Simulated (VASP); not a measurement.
# P2W (Cmc2_1) in VASP: single point with r2SCAN

Aim: the single point of P2W with r2SCAN.

All numbers are computed with VASP 6.6.1; they aren't measurements. Logs are shortened: lines on timing, memory, paths and dates and some standing lists are left out, and cuts for length are marked.

**1. The cell of the first run**

The structure is orthorhombic, space group Cmc2_1 (No. 36). The conventional cell has a = 3.109 Å, b = 10.998 Å, c = 4.877 Å, α = 90.00°, β = 90.00°, γ = 90.00°. Within 2.9 Å of P (site symmetry m) lie 3 P at 2.12 to 2.89 Å and 4 W at 2.45 Å. Within 2.8 Å of P (site symmetry m) lie 1 P at 2.12 Å and 3 W at 2.45 Å. Within 3.2 Å of W (site symmetry m) lie 7 P at 2.45 Å and 4 W at 3.11 to 3.18 Å.

**2. Single point, r2SCAN (13.90 Å³/atom)**

File POSCAR:

```
P2W
1.0
    1.5546518948     -5.4988408115      0.0000000000
    1.5546518948      5.4988408115      0.0000000000
    0.0000000000      0.0000000000      4.8774467626
P W
4 2
Direct
    0.5708313438      0.4291686562      0.1164014329
    0.4291686562      0.5708313438      0.6164014329
    0.7032054863      0.2967945137      0.8000047691
    0.2967945137      0.7032054863      0.3000047691
    0.9069659434      0.0930340566      0.0005937980
    0.0930340566      0.9069659434      0.5005937980
```

File INCAR.step1:

```
SYSTEM = P2W
PREC = Accurate
ENCUT = 520
ISMEAR = 0
SIGMA = 0.1
LREAL = .False.
LASPH = .True.
NELM = 60
NBANDS = 33
GGA = PE
ALGO = Normal
EDIFF = 1E-4
LWAVE = .True.
LCHARG = .False.
```

File INCAR.step2:

```
SYSTEM = P2W
PREC = Accurate
ENCUT = 520
EDIFF = 1E-7
ISMEAR = 0
SIGMA = 0.1
LREAL = .False.
LASPH = .True.
NELM = 60
ALGO = Normal
ISIF = 2
LWAVE = .False.
LCHARG = .False.
METAGGA = R2SCAN
LMIXTAU = .True.
NBANDS = 33
ISTART = 1
```

File KPOINTS:

```
Automatic mesh
0
Gamma
  12 12 8
  0 0 0
```

Potentials or basis: VASP PAW PBE potentials, release 64 (P, W_sv).

Run with:

```
cat potpaw_PBE.64/P/POTCAR potpaw_PBE.64/W_sv/POTCAR > POTCAR
cp INCAR.step1 INCAR
mpirun -np 1 vasp_std > vasp.out
cp INCAR.step2 INCAR
mpirun -np 1 vasp_std > vasp.out
```

OUTCAR:

```text
SYSTEM = P2W
   PREC = Accurate
   ENCUT = 520
   EDIFF = 1E-7
   ISMEAR = 0
   LREAL = .False.
   LASPH = .True.
   NELM = 60
   ISIF = 2
   METAGGA = R2SCAN
   ISTART = 1

 ion  position               nearest neighbor table
   1  0.571  0.429  0.116-   3 2.12   5 2.45   5 2.45   6 2.45   6 2.45   2 2.89   2 2.89
   2  0.429  0.571  0.616-   4 2.12   6 2.45   6 2.45   5 2.45   5 2.45   1 2.89   1 2.89
   3  0.703  0.297  0.800-   1 2.12   5 2.45   6 2.45   6 2.45
   4  0.297  0.703  0.300-   2 2.12   6 2.45   5 2.45   5 2.45
   5  0.907  0.093  0.001-   3 2.45   1 2.45   1 2.45   2 2.45   2 2.45   4 2.45   4 2.45   6 3.18
                             6 3.18
   6  0.093  0.907  0.501-   4 2.45   2 2.45   2 2.45   1 2.45   1 2.45   3 2.45   3 2.45   5 3.18
                             5 3.18

  LATTYP: Found a base centered orthorhombic cell.
 ALAT       =     3.1093037896
 B/A-ratio  =     3.5370238379
 C/A-ratio  =     1.5686620197

  Lattice vectors:

 A1 = (   1.5546518948,  -5.4988408115,   0.0000000000)
 A2 = (   1.5546518948,   5.4988408115,   0.0000000000)
 A3 = (   0.0000000000,   0.0000000000,   4.8774467626)

Analysis of symmetry for initial positions (statically):
=====================================================================
 Subroutine PRICEL returns:
 Original cell was already a primitive cell.

 Routine SETGRP: Setting up the symmetry group for a
 base centered orthorhombic supercell.

 Subroutine GETGRP returns: Found  4 space group operations
 (whereof  2 operations were pure point group operations)
 out of a pool of  8 trial point group operations.

The static configuration has the point symmetry C_1h.
 The point group associated with its full space group is C_2v.

Analysis of symmetry for dynamics (positions and initial velocities):
=====================================================================
 Subroutine PRICEL returns:
 Original cell was already a primitive cell.

 Routine SETGRP: Setting up the symmetry group for a
 base centered orthorhombic supercell.

 Subroutine GETGRP returns: Found  4 space group operations
 (whereof  2 operations were pure point group operations)
 out of a pool of  8 trial point group operations.

The dynamic configuration has the point symmetry C_1h.
 The point group associated with its full space group is C_2v.

 Subroutine INISYM returns: Found  4 space group operations
 (whereof  2 operations are pure point group operations),
 and found     1 'primitive' translations

----------------------------------------------------------------------------------------

                                     Primitive cell

  volume of cell :      83.3925

  direct lattice vectors                    reciprocal lattice vectors
     1.554651895 -5.498840812  0.000000000     0.321615406 -0.090928255  0.000000000
     1.554651895  5.498840812  0.000000000     0.321615406  0.090928255  0.000000000
     0.000000000  0.000000000  4.877446763     0.000000000  0.000000000  0.205025303

  length of vectors
     5.714384725  5.714384725  4.877446763     0.334222107  0.334222107  0.205025303

  position of ions in fractional coordinates (direct lattice)
     0.570831344  0.429168656  0.116401433
     0.429168656  0.570831344  0.616401433
     0.703205486  0.296794514  0.800004769
     0.296794514  0.703205486  0.300004769
     0.906965943  0.093034057  0.000593798
     0.093034057  0.906965943  0.500593798

  ion indices of the primitive-cell ions
   primitive index   ion index
                 1           1
                 2           2
                 3           3
                 4           4
                 5           5
                 6           6

----------------------------------------------------------------------------------------

 KPOINTS: Automatic mesh

Automatic generation of k-mesh.
 Grid dimensions read from file:
 generate k-points for:   12   12    8

 Generating k-lattice:

  Cartesian coordinates                     Fractional coordinates (reciprocal lattice)
     0.026801284 -0.007577355  0.000000000     0.083333333 -0.000000000  0.000000000
     0.026801284  0.007577355  0.000000000    -0.000000000  0.083333333  0.000000000
     0.000000000  0.000000000  0.025628163     0.000000000  0.000000000  0.125000000

  Length of vectors
     0.027851842  0.027851842  0.025628163

  Shift w.r.t. Gamma in fractional coordinates (k-lattice)
     0.000000000  0.000000000  0.000000000

 Subroutine IBZKPT returns following result:
 ===========================================

 Found    215 irreducible k-points:

 Following reciprocal coordinates:
            Coordinates               Weight
  0.000000  0.000000  0.000000      1.000000
  0.083333  0.000000  0.000000      4.000000
  0.166667  0.000000  0.000000      4.000000
  0.250000  0.000000  0.000000      4.000000
  0.333333  0.000000  0.000000      4.000000
  0.416667  0.000000  0.000000      4.000000
[... 16 lines left out ...]
  0.500000  0.166667  0.000000      4.000000
 -0.416667  0.166667  0.000000      4.000000
 [... further k-points ...]
   k-points           NKPTS =    215   k-points in BZ     NKDIM =    215   number of bands    NBANDS=     33
   number of dos      NEDOS =    301   number of ions     NIONS =      6
   total plane-waves  NPLWV =  63504
   dimension x,y,z NGX =    42 NGY =   42 NGZ =   36
   dimension x,y,z NGXF=    84 NGYF=   84 NGZF=   72
   ions per type =               4   2
   NGX,Y,Z   is equivalent  to a cutoff of  12.22, 12.22, 12.27 a.u.
   NGXF,Y,Z  is equivalent  to a cutoff of  24.44, 24.44, 24.54 a.u.
 SYSTEM =  P2W
   PREC   = accura    normal or accurate (medium, high low for compatibility)
   ISTART =      1    job   : 0-new  1-cont  2-samecut
   ICHARG =      0    charge: 1-file 2-atom 10-const
   ISPIN  =      1    spin polarized calculation?
   LNONCOLLINEAR =      F non collinear calculations
   LSORBIT =      F    spin-orbit coupling
   LASPH  =      T    aspherical Exc in radial PAW
   ENCUT  =  520.0 eV  38.22 Ry    6.18 a.u.  10.62 10.62  9.07*2*pi/ulx,y,z
   NELM   =     60;   NELMIN=  2; NELMDL=  0     # of ELM steps
   EDIFF  = 0.1E-06   stopping-criterion for ELM
   LREAL  =      F    real-space projection
   EDIFFG = 0.1E-05   stopping-criterion for IOM
   NSW    =      0    number of steps for IOM
   IBRION =     -1    ionic relax: 0-MD 1-quasi-New 2-CG
   NFREE  =      0    steps in history (QN), initial steepest desc. (CG)
   ISIF   =      2    stress and relaxation
   ISYM   =      2    0-nonsym 1-usesym 2-fastsym
   POTIM  = 0.5000    time-step for ionic-motion
   TEBEG  =    0.0;   TEEND  =   0.0 temperature during run
   PSTRESS=    0.0 pullay stress
   NELECT =      48.0000    total number of electrons
   NUPDOWN=      -1.0000    fix difference up-down
   EMIN   =  10.00;   EMAX   =-10.00  energy-range for DOS
   EFERMI =   0.00;   METHOD = LEGACY
   ISMEAR =     0;   SIGMA  =   0.10  broadening in eV -4-tet -1-fermi 0-gaus
   EFERMI_NEDOS =   21; number of points for ismear=-14 and -15
   IALGO  =     38    algorithm
   IMIX   =      4    mixing-type and parameters
     AMIX     =   0.40;   BMIX     =  1.00
     AMIX_MAG =   1.60;   BMIX_MAG =  1.00
  volume/ion in A,a.u.               =      13.90        93.79
  Fermi-wavevector in a.u.,A,eV,Ry     =   1.361799  2.573427 25.231951  1.854496
  Thomas-Fermi vector in A             =   2.488344
   LORBIT       =      0    0 simple, 1 ext, 2 COOP (PROOUT), +10 PAW based schemes
   METAGGA = R2SCAN    functional components
   LHFCALC =     F    Hartree Fock is set to
   AEXX    =    0.0000 exact exchange contribution
   IVDW    =     0    specifies the selected vdW correction
   LEPSILON=     F    determine dielectric tensor
   LRPA    =     F    only Hartree local field effects (RPA)
 non-spin polarized calculation
 Gauss-broadening in eV      SIGMA  =   0.10
  energy-cutoff  :      520.00
  volume of cell :       83.39
 maximum number of plane-waves:      2272
   NGX = 21   NGY = 21   NGZ = 19

 number of electron      48.0000004 magnetization

 Free energy of the ion-electron system (eV)
  ---------------------------------------------------
  ext. energy  EPLUGINS =         0.00000000
  ---------------------------------------------------
  free energy    TOTEN  =      -140.81540653 eV

  energy without entropy =     -140.80965940  energy(sigma->0) =     -140.81253296

 E-fermi :  11.2618     XC(G=0): -13.3074

 val. band max:       11.2560763520   @ k =   0.3333   0.1667   0.1250
 cond. band min:      11.2627203211   @ k =   0.4167   0.1667   0.0000
 fundamental gap:      0.0066439691
 Fermi energy:        11.2617561614

 k-point     1 :       0.0000    0.0000    0.0000
  band No.  band energies     occupation
      1     -64.6341      2.00000
      2     -64.6240      2.00000
      3     -28.3709      2.00000
      4     -28.3367      2.00000
      5     -28.3120      2.00000
      6     -28.3107      2.00000
[... 25 lines left out ...]
     32      17.0966      0.00000
     33      17.3746      0.00000

 k-point     2 :       0.0833    0.0000    0.0000
  band No.  band energies     occupation
      1     -64.6331      2.00000
      2     -64.6230      2.00000
      3     -28.3676      2.00000
      4     -28.3603      2.00000
      5     -28.3342      2.00000
      6     -28.3074      2.00000
[... 25 lines left out ...]
     32      16.6893      0.00000
     33      17.4445      0.00000

 k-point     3 :       0.1667    0.0000    0.0000
  band No.  band energies     occupation
      1     -64.6305      2.00000
      2     -64.6205      2.00000
      3     -28.4240      2.00000
      4     -28.3945      2.00000
      5     -28.3586      2.00000
      6     -28.2986      2.00000
[... 25 lines left out ...]
     32      16.3829      0.00000
     33      17.1067      0.00000

 k-point     4 :       0.2500    0.0000    0.0000
  band No.  band energies     occupation
      1     -64.6269      2.00000
      2     -64.6170      2.00000
      3     -28.5099      2.00000
      4     -28.4758      2.00000
      5     -28.3462      2.00000
      6     -28.2867      2.00000
[... 25 lines left out ...]
     32      15.6741      0.00000
     33      17.0660      0.00000

 k-point     5 :       0.3333    0.0000    0.0000
  band No.  band energies     occupation
      1     -64.6234      2.00000
      2     -64.6135      2.00000
      3     -28.5944      2.00000
      4     -28.5561      2.00000
      5     -28.3338      2.00000
      6     -28.2749      2.00000
[... 604 lines left out ...]
 k-point    22 :       0.4167    0.1667    0.0000
  band No.  band energies     occupation
      1     -64.6207      2.00000
      2     -64.6110      2.00000
      3     -28.6557      2.00000
      4     -28.6142      2.00000
      5     -28.3242      2.00000
      6     -28.2651      2.00000
[... 25 lines left out ...]
     32      16.6487      0.00000
     33      16.8019      0.00000

 k-point    23 :       0.5000    0.1667    0.0000
  band No.  band energies     occupation
      1     -64.6233      2.00000
      2     -64.6136      2.00000
      3     -28.5946      2.00000
      4     -28.5560      2.00000
      5     -28.3328      2.00000
      6     -28.2728      2.00000
[... 25 lines left out ...]
     32      16.1447      0.00000
     33      17.2289      0.00000

 k-point    24 :      -0.4167    0.1667    0.0000
  band No.  band energies     occupation
      1     -64.6269      2.00000
      2     -64.6170      2.00000
      3     -28.5101      2.00000
      4     -28.4756      2.00000
      5     -28.3448      2.00000
      6     -28.2840      2.00000
[... 25 lines left out ...]
     32      16.1457      0.00000
     33      17.4692      0.00000

 [... further k-points ...]
[... 5 lines left out ...]
  --------------------------------------------------------------------------------------
  -------------------------------------------------------------------------------------
  Total        7.2876897      6.9940577      7.0253564      0.0000000      0.0000000      0.0000000
  in kB      140.0146926    134.3732912    134.9746166      0.0000000      0.0000000      0.0000000
  external PRESSURE =     136.4542001 kB  Pullay stress =       0.0000000 kB

 VOLUME and BASIS-vectors are now :
 -----------------------------------------------------------------------------
  energy-cutoff  :      520.00
  volume of cell :       83.39
      direct lattice vectors                 reciprocal lattice vectors
     1.554651895 -5.498840812  0.000000000     0.321615406 -0.090928255  0.000000000
     1.554651895  5.498840812  0.000000000     0.321615406  0.090928255  0.000000000
     0.000000000  0.000000000  4.877446763     0.000000000  0.000000000  0.205025303

 POSITION                                       TOTAL-FORCE (eV/Angst)
 -----------------------------------------------------------------------------------
      1.55465     -0.77898      0.56774         0.000000     -0.063226     -0.063240
      1.55465      0.77898      3.00647         0.000000      0.063226     -0.063240
      1.55465     -2.23479      3.90198         0.000000      0.069819      0.065381
      1.55465      2.23479      1.46326         0.000000     -0.069819      0.065381
      1.55465     -4.47568      0.00290         0.000000      0.021028     -0.002141
      1.55465      4.47568      2.44162         0.000000     -0.021028     -0.002141
 -----------------------------------------------------------------------------------
    total drift:                                0.000000      0.000000     -0.000216

  FREE ENERGIE OF THE ION-ELECTRON SYSTEM (eV)
  ---------------------------------------------------
  free  energy   TOTEN  =      -140.8154065273 eV

  energy  without entropy=     -140.8096593978  energy(sigma->0) =     -140.81253296
```

It took 23 min on 1 thread of Intel Xeon 6975P-C (Granite Rapids), shared host; peak memory 0.59 GiB.

What came out:

| Property | Result |
| --- | --- |
| Free energy | -140.8154 eV |
| Pressure | 13.6 GPa |
| Largest force | 0.096 eV/Å |
| Band gap on the k mesh | zero (bands 24 and 25 overlap by 0.51 eV) |

Forces on the atoms (eV/Å):
```
P    0.000 -0.063 -0.063
P    0.000  0.063 -0.063
P    0.000  0.070  0.065
P    0.000 -0.070  0.065
W    0.000  0.021 -0.002
W    0.000 -0.021 -0.002
```

Stress tensor (GPa, compression positive):
```
14.00  0.00  0.00
 0.00 13.44  0.00
 0.00  0.00 13.50
```

Caveat: the cell stands under pressure; the PAW data sets were made with another functional, which shifts forces and pressure a little; spin-orbit coupling is left out, which moves the levels of the heavy elements.
